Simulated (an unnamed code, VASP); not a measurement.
## Cross-check of CoTe2 between VASP and the unnamed code

One calculation is typed for both programs; each brings its own data sets. How far apart do they land? The structure shown comes from an earlier run, which isn't shown and may have moved the atoms alone.

Calculated with the unnamed code; plane waves, with VASP 6.6.1 beside it; LDA.

### Step 1. Set-up

The structure is orthorhombic, space group Pnnm (No. 58). The conventional cell has a = 5.110 Å, b = 6.219 Å, c = 3.865 Å, α = 90.00°, β = 90.00°, γ = 90.00°. Co has 6 Te at 2.51 to 2.53 Å nearest. Te has 3 Co at 2.51 to 2.53 Å and 1 Te at 2.96 Å nearest. Farther neighbours and most contacts between anions are not listed.

Structure file:

```cif
data_structure
_symmetry_space_group_name_H-M 'P 1'
_symmetry_Int_Tables_number 1
_cell_length_a 5.1099
_cell_length_b 6.2190
_cell_length_c 3.8647
_cell_angle_alpha 90.000
_cell_angle_beta 90.000
_cell_angle_gamma 90.000
_cell_volume 122.81
loop_
_atom_site_label
_atom_site_type_symbol
_atom_site_fract_x
_atom_site_fract_y
_atom_site_fract_z
_atom_site_occupancy
Co1 Co 0.00000 0.00000 0.00000 1
Co2 Co 0.50000 0.50000 0.50000 1
Te3 Te 0.23137 0.35661 0.00000 1
Te4 Te 0.76863 0.64339 0.00000 1
Te5 Te 0.73137 0.14339 0.50000 1
Te6 Te 0.26863 0.85661 0.50000 1
```

### Step 2. The unnamed code: elastic constants, LDA

The unnamed code runs on its default PAW (the set named soft_2) files.

Elastic constants are differences of stresses under small strains, so they test the stress and the mesh.

input.yaml

```yaml
crystal:
  lattice:
    - [5.1098665588, 0.0, 0.0]
    - [0.0, 6.2189874276, 0.0]
    - [0.0, 0.0, 3.8646761082]
  atoms:
    - { symbol: Co, position: [0.0, 0.0, 0.0] }
    - { symbol: Co, position: [0.5, 0.5, 0.5] }
    - { symbol: Te, position: [0.2313798598, 0.3566188736, 0.0] }
    - { symbol: Te, position: [0.7686201402, 0.6433811264, 0.0] }
    - { symbol: Te, position: [0.7313798598, 0.1433811264, 0.5] }
    - { symbol: Te, position: [0.2686201402, 0.8566188736, 0.5] }
kpoints:
  mp_grid: { grid: [2, 2, 4] }
hamiltonian:
  xc: lda
scf:
  occupations: { method: methfessel_paxton, width: 0.25 }
output:
  forces: true
  stress: true
  eigenvalues: true
elastic:
  mode: relaxed_ion
  stencil: two_point
  amplitude: 0.01
```

Started as:

```bash
$ dft run input.yaml --threads 4 --pin off --max-ram 16384MiB --backend cpu --events-out ev --progress --plain --runs-dir out
```

Numbers of over 12 decimals in the logs are rounded to 6 here.

What it wrote:

```text
Engine: dft, aarch64-unknown-linux-gnu
Pseudopotentials: kind: paw
Pseudopotential: Co, paw, valence charge 17, recommended cutoff 420 eV (normal), Co.paw
Pseudopotential: Te, paw, valence charge 16, recommended cutoff 420 eV (normal), Te.paw
Functional definition: SPW92
  exchange = slater_x
  correlation = pw_c
Crystal: 6 atoms, lattice volume = 122.812 Å³
Basis set: ecut = 420 eV, 2421 PW (Γ)
Bands: 59, of which v1, the nominal top of the filled ones, is band 49 counted from 1 (48 counted from 0)
Symmetry: 8 space group operations
Space group: Pnnm (ITA 58), of the structure as read, at distance tolerance 5.0e-5 Å
k-points: 12 of 16
Non-local potential: Co, projectors of the file, l = 0: 3, l = 1: 2, l = 2: 3, l = 3: 1
Non-local potential: Te, projectors of the file, l = 0: 2, l = 1: 2, l = 2: 2, l = 3: 2
PAW form: soft (Blöchl's): semilocal exchange-correlation on the pseudo side does not see the compensation charge
PAW frozen core: Co, regenerated for the run's functional, and the local potential with it (the file was generated under x = pbe(κ = 0.804, μ = 0.219515), c = pbe(β = 0.066725))
PAW frozen core: Te, regenerated for the run's functional, and the local potential with it (the file was generated under x = pbe(κ = 0.804, μ = 0.219515), c = pbe(β = 0.066725))
PAW one-centre angular grid: Co, 590 points (default); XC on 64 Gauss nodes
PAW one-centre angular grid: Te, 590 points (default); XC on 64 Gauss nodes
Initial density: superposition of atomic densities (neutral atoms: chi_scale 0, normalization atom), corrected by the library's trained network
Initial wavefunctions: pseudopotential atomic-orbital guess
Functional: x = slater, c = lda
SCF iter   1: F=—  HF=-37435.848940 eV  |F-HF|=—  |Δ(HF+E_count)|=         —  Δρ=1.05e-2  dr2=3.72e-2  ethr=1.77e-3  ⟨swp⟩=7.2  Hψ=2650  notcnv=0
preconditioner: auto → Kerker (q_TF=auto, 2.628 Å⁻¹)  [metal: Δε(μ)=0.040 eV  Ē_g=8.187 eV  σ=0.250 eV  W_gap=0.14  n_scr=38 (ndim 8)  ℏωp=21.7 eV  f_vac=0.005  D(μ)=5.27/eV (n_scr^D=42)]
SCF iter   2: F=—  HF=-37435.831935 eV  |F-HF|=—  |Δ(HF+E_count)|=   1.70e-2  S|Δr|=    0.00e0  Δρ=4.62e-3  dr2=9.74e-3  ethr=3.79e-5  ⟨swp⟩=2.4  Hψ=1256  notcnv=0
SCF iter   3: F=—  HF=-37435.828362 eV  |F-HF|=—  |Δ(HF+E_count)|=   3.57e-3  S|Δr|=    0.00e0  Δρ=9.99e-4  dr2=1.14e-3  ethr=9.94e-6  ⟨swp⟩=2.2  Hψ=1277  notcnv=0
SCF iter   4: F=—  HF=-37435.828046 eV  |F-HF|=—  |Δ(HF+E_count)|=   3.16e-4  S|Δr|=    0.00e0  Δρ=2.63e-4  dr2=8.93e-5  ethr=1.16e-6  ⟨swp⟩=2.0  Hψ=869  notcnv=0
SCF iter   5: F=—  HF=-37435.828007 eV  |F-HF|=—  |Δ(HF+E_count)|=   3.83e-5  S|Δr|=    0.00e0  Δρ=1.07e-4  dr2=1.25e-5  ethr=9.11e-8  ⟨swp⟩=2.0  Hψ=891  notcnv=0
SCF iter   6: F=—  HF=-37435.828007 eV  |F-HF|=—  |Δ(HF+E_count)|=   4.34e-7  S|Δr|=    0.00e0  Δρ=3.22e-5  dr2=1.03e-6  ethr=1.27e-8  ⟨swp⟩=2.0  Hψ=928  notcnv=0
SCF iter   7: F=—  HF=-37435.828002 eV  |F-HF|=—  |Δ(HF+E_count)|=   5.26e-6  S|Δr|=    0.00e0  Δρ=9.06e-6  dr2=6.09e-8  ethr=1.05e-9  ⟨swp⟩=2.8  Hψ=1116  notcnv=0
SCF iter   8: F=—  HF=-37435.828002 eV  |F-HF|=—  |Δ(HF+E_count)|=   9.91e-9  S|Δr|=    0.00e0  Δρ=3.12e-6  dr2=8.40e-9  ethr=6.22e-11  ⟨swp⟩=2.0  Hψ=1180  notcnv=0
SCF iter   9: F=—  HF=-37435.828002 eV  |F-HF|=—  |Δ(HF+E_count)|=   1.11e-9  S|Δr|=    0.00e0  Δρ=1.25e-6  dr2=1.32e-9  ethr=8.57e-12  ⟨swp⟩=2.2  Hψ=973  notcnv=0
SCF iter  10: F=—  HF=-37435.828002 eV  |F-HF|=—  |Δ(HF+E_count)|=  2.62e-10  S|Δr|=    0.00e0  Δρ=3.75e-7  dr2=1.35e-10  ethr=1.34e-12  ⟨swp⟩=2.3  Hψ=1001  notcnv=0
SCF iter  11: F=—  HF=-37435.828002 eV  |F-HF|=—  |Δ(HF+E_count)|=  2.91e-11  S|Δr|=    0.00e0  Δρ=1.78e-7  dr2=4.63e-11  ethr=1.38e-13 (applied; sched 1.00e-12)  ⟨swp⟩=2.0  Hψ=1214  notcnv=0  defer=3
SCF iter  12: F=—  HF=-37435.828002 eV  |F-HF|=—  |Δ(HF+E_count)|=    0.00e0  S|Δr|=    0.00e0  Δρ=8.58e-8  dr2=5.21e-12  ethr=4.73e-14 (applied; sched 1.00e-12)  ⟨swp⟩=1.5  Hψ=700  notcnv=0  defer=15
SCF iter  13: F=—  HF=-37435.828002 eV  |F-HF|=—  |Δ(HF+E_count)|=  1.46e-11  S|Δr|=    0.00e0  Δρ=2.78e-8  dr2=1.22e-12  ethr=5.32e-15 (applied; sched 1.00e-12)  ⟨swp⟩=2.1  Hψ=1129  notcnv=0  defer=25
SCF iter  14: F=—  HF=-37435.828002 eV  |F-HF|=—  |Δ(HF+E_count)|=    0.00e0  S|Δr|=    0.00e0  Δρ=1.56e-8  dr2=2.64e-13  ethr=1.25e-15 (applied; sched 1.00e-12)  ⟨swp⟩=1.3  Hψ=714  notcnv=0  defer=25
SCF iter  15: F=-37435.828002 eV  HF=-37435.828002 eV  |F-HF|=1.46e-11  |Δ(HF+E_count)|=    0.00e0  S|Δr|=    0.00e0  Δρ=4.27e-9  dr2=2.36e-14  ethr=1.00e-12  ⟨swp⟩=10.0  Hψ=2709  notcnv=0
SCF 1 converged in 15 iterations: F = -37435.828002 eV  dr2 = 2.36e-14
  greatest PAW one-centre occupation: 1.002 electrons in one spin orbital (limit 2), on the Co atom at site 1 (counted from 0), in its partial waves of l = 1
[...]
SCF iter   1: F=—  HF=-37435.825134 eV  |F-HF|=—  |Δ(HF+E_count)|=         —  Δρ=6.51e-9  dr2=3.11e-14  ethr=1.00e-12  ⟨swp⟩=2.8  Hψ=2846  notcnv=0
SCF iter   2: F=-37435.825134 eV  HF=-37435.825134 eV  |F-HF|=0.00e0  |Δ(HF+E_count)|=  1.46e-11  S|Δr|=    0.00e0  Δρ=2.89e-9  dr2=1.22e-14  ethr=1.00e-12  ⟨swp⟩=4.5  Hψ=2279  notcnv=0
SCF 58 converged in 2 iterations: F = -37435.825134 eV  dr2 = 1.22e-14
SCF converged after 10 iterations
[...]
E_xc         = -816.024920
  E_vxc        = -835.815971  (∫ρ·V_xc dr)
  E_paw        = -20953.802727  (= ΣΔE_a)
  E_vpaw       = -2523.481704  (= ΣTr[D̂ρ^β])
  E_aug_tail   = -0.000812  (compensation charges beyond the density's cutoff)
  E_ewald      = -11646.295846
  E_core_change = 3.551146  (= ΣΔE_core)
  E_smearing   = -0.021133  (= −TS)
  E_closure    = 0.000000  (closes the sum)
  Σ components = -37435.828002   (vs F -37435.828002, Δ=0.00e0)
--- Forces (eV/Å), atoms counted from 1 ---
  atom   1  Co    -0.00000000     0.00000000     0.00000000
  atom   2  Co     0.00000000     0.00000000     0.00000000
  atom   3  Te    -0.00000010    -0.00000008     0.00000000
  atom   4  Te     0.00000010     0.00000008     0.00000000
  atom   5  Te    -0.00000010     0.00000008     0.00000000
  atom   6  Te     0.00000010    -0.00000008     0.00000000
  max |Σ_I F_I| component: 3.97e-23 eV/Å
--- Stress (GPa, compression-positive) ---
       -0.027929       0.000000       0.000000
        0.000000      -0.018961       0.000000
        0.000000       0.000000      -0.006820
  P = ⅓ Tr σ = -0.0179 GPa (-0.179 kbar)
--- Band table (eV; the first three rows and the last of 12) ---
  k-point 0: bands = [... 45 lower, 12.7575, 12.9870, 13.7417, 13.9156, 15.1717, 15.9156, 16.2136, 16.5462, ... 6 higher]
  k-point 1: bands = [... 45 lower, 12.5420, 13.1171, 13.2005, 14.2329, 14.2457, 14.4252, 15.6336, 15.8304, ... 6 higher]
  k-point 2: bands = [... 45 lower, 12.6635, 12.7163, 12.7163, 14.3674, 14.3674, 14.6484, 14.6484, 14.8597, ... 6 higher]
  k-point 11: bands = [... 45 lower, 12.7114, 12.9405, 12.9405, 14.6860, 14.6860, 14.9887, 14.9887, 15.3710, ... 6 higher]
--- Elastic constants: 6 strain directions × 2 members + reference (group order 8) ---
  dense FFT box of the reference and of every strained cell: 36×45×27
  strains applied: 11, 22, 33, 23, 13, 12; error gains: componentwise 1.00 (the most a stress slope's error grows in a printed constant), spectral 1.00 (1 for all six strains in a standard setting)
  reference relaxed by the batch: 4 steps; max|allowed force component| 7.47e-4 eV/Å at the deck's positions, 9.39e-8 at the last accepted step, 1.03e-7 by the solve of record
  largest displacement 7.7e-5 Å; the constants are those of the deck's cell at these positions:
  atoms:
    - { symbol: Co, position: [0, 0, 0.0] }
    - { symbol: Co, position: [0.5, 0.5, 0.500000] }
    - { symbol: Te, position: [0.231373, 0.356608, 0.0] }
    - { symbol: Te, position: [0.768627, 0.643392, 0.0] }
    - { symbol: Te, position: [0.731373, 0.143392, 0.500000] }
    - { symbol: Te, position: [0.268627, 0.856608, 0.500000] }
  C = ∂σ_k/∂η_j (tension-positive GPa; Voigt order 11 22 33 23 13 12):
       136.010     80.846     75.915      0.000      0.000      0.000
        80.657    209.684     60.465      0.000      0.000      0.000
        76.031     60.461    189.813      0.000      0.000      0.000
         0.000      0.000      0.000     44.690      0.000      0.000
         0.000      0.000      0.000      0.000     55.785      0.000
         0.000      0.000      0.000      0.000      0.000     76.465
  reference stress σ⁰ (GPa):      0.028      0.019      0.007     -0.000     -0.000     -0.000
  C* (energy form; C + prestress term) asymmetry max|C*_kj − C*_jk| = 1.976e-1 GPa — a small one proves nothing (zero by symmetry where the batch's group is 432, −43m or m−3m); a large one is finite-difference/SCF noise where every solve meets its electron count
  moduli (Voigt/Reuss/Hill, GPa): K = 107.76/105.43/106.60   G = 56.61/52.21/54.41   E = 139.49   ν = 0.282
  mechanically stable: yes (min eigenvalue of sym C = 44.69 GPa)
  strain η (Voigt 11):  stress-route row diagonal C_11 = 136.01 GPa, energy-path curvature d²(F+E_count+ΔE)/dδ²/Ω₀ = 135.19 GPa
         δ    σ_11 (GPa)             F (eV)   n_scf  n_hpsi   n_pw
    -1.000e-2      -1.3544      -37435.8231417       2    5350   2408   relax 3 steps, max|allowed force component| 1.10e-5 eV/Å
     1.000e-2       1.3658      -37435.8226892       2    5545   2444   relax 3 steps, max|allowed force component| 1.99e-5 eV/Å
  strain η (Voigt 22):  stress-route row diagonal C_22 = 209.68 GPa, energy-path curvature d²(F+E_count+ΔE)/dδ²/Ω₀ = 209.34 GPa
         δ    σ_22 (GPa)             F (eV)   n_scf  n_hpsi   n_pw
    -1.000e-2      -2.1512      -37435.8199589       2    5413   2397   relax 3 steps, max|allowed force component| 4.72e-6 eV/Å
     1.000e-2       2.0425      -37435.8199987       2    5499   2456   relax 3 steps, max|allowed force component| 5.61e-6 eV/Å
  strain η (Voigt 33):  stress-route row diagonal C_33 = 189.81 GPa, energy-path curvature d²(F+E_count+ΔE)/dδ²/Ω₀ = 189.45 GPa
         δ    σ_33 (GPa)             F (eV)   n_scf  n_hpsi   n_pw
    -1.000e-2      -1.9388      -37435.8207344       2    5410   2401   relax 3 steps, max|allowed force component| 2.15e-5 eV/Å
     1.000e-2       1.8575      -37435.8207611       2    5393   2468   relax 4 steps, max|allowed force component| 8.62e-7 eV/Å
  strain η (Voigt 23):  stress-route row diagonal C_44 = 44.69 GPa, energy-path curvature d²(F+E_count+ΔE)/dδ²/Ω₀ = 44.53 GPa
         δ    σ_23 (GPa)             F (eV)   n_scf  n_hpsi   n_pw
    -1.000e-2      -0.4469      -37435.8262857       2    5342   2426   relax 3 steps, max|allowed force component| 3.70e-5 eV/Å
     1.000e-2       0.4469      -37435.8262857       2    5372   2426   relax 3 steps, max|allowed force component| 3.88e-5 eV/Å
  strain η (Voigt 13):  stress-route row diagonal C_55 = 55.79 GPa, energy-path curvature d²(F+E_count+ΔE)/dδ²/Ω₀ = 55.80 GPa
         δ    σ_13 (GPa)             F (eV)   n_scf  n_hpsi   n_pw
    -1.000e-2      -0.5578      -37435.8258840       2    5424   2424   relax 4 steps, max|allowed force component| 7.84e-7 eV/Å
     1.000e-2       0.5579      -37435.8258840       2    5518   2424   relax 3 steps, max|allowed force component| 3.07e-5 eV/Å
  strain η (Voigt 12):  stress-route row diagonal C_66 = 76.46 GPa, energy-path curvature d²(F+E_count+ΔE)/dδ²/Ω₀ = 76.38 GPa
         δ    σ_12 (GPa)             F (eV)   n_scf  n_hpsi   n_pw
    -1.000e-2      -0.7646      -37435.8251344       2    5341   2420   relax 5 steps, max|allowed force component| 6.57e-6 eV/Å
     1.000e-2       0.7646      -37435.8251344       2    5349   2420   relax 4 steps, max|allowed force component| 4.18e-5 eV/Å
[key lines of the parts left out:]
Free energy (F): -37435.828002 eV
Fermi energy:    14.233262 eV
```

Elapsed: 73 s, on 4 threads of Arm Neoverse V2, shared host; peak memory 0.55 GiB.

The column dr2 measures how far the density is from self-consistency, as an energy; F and HF (Harris–Foulkes) agree once it is small.

(Part 1 of 2 ends here.)

[Lines on the potential files, build, host, timing and source positions are cut from VASP's logs without a mark.]

[Logs are printed without paths, hosts, clocks, repeated set-up lines and the standing remarks that a program may print on its own settings, such as how far it seeks lower states.]

[Hosts, paths, dates, database ids (printed as entryN), source tags and the programs' standing remarks are cut or masked in the printed files.]

[VASP runs that did not converge can be left out without a line of their own.]
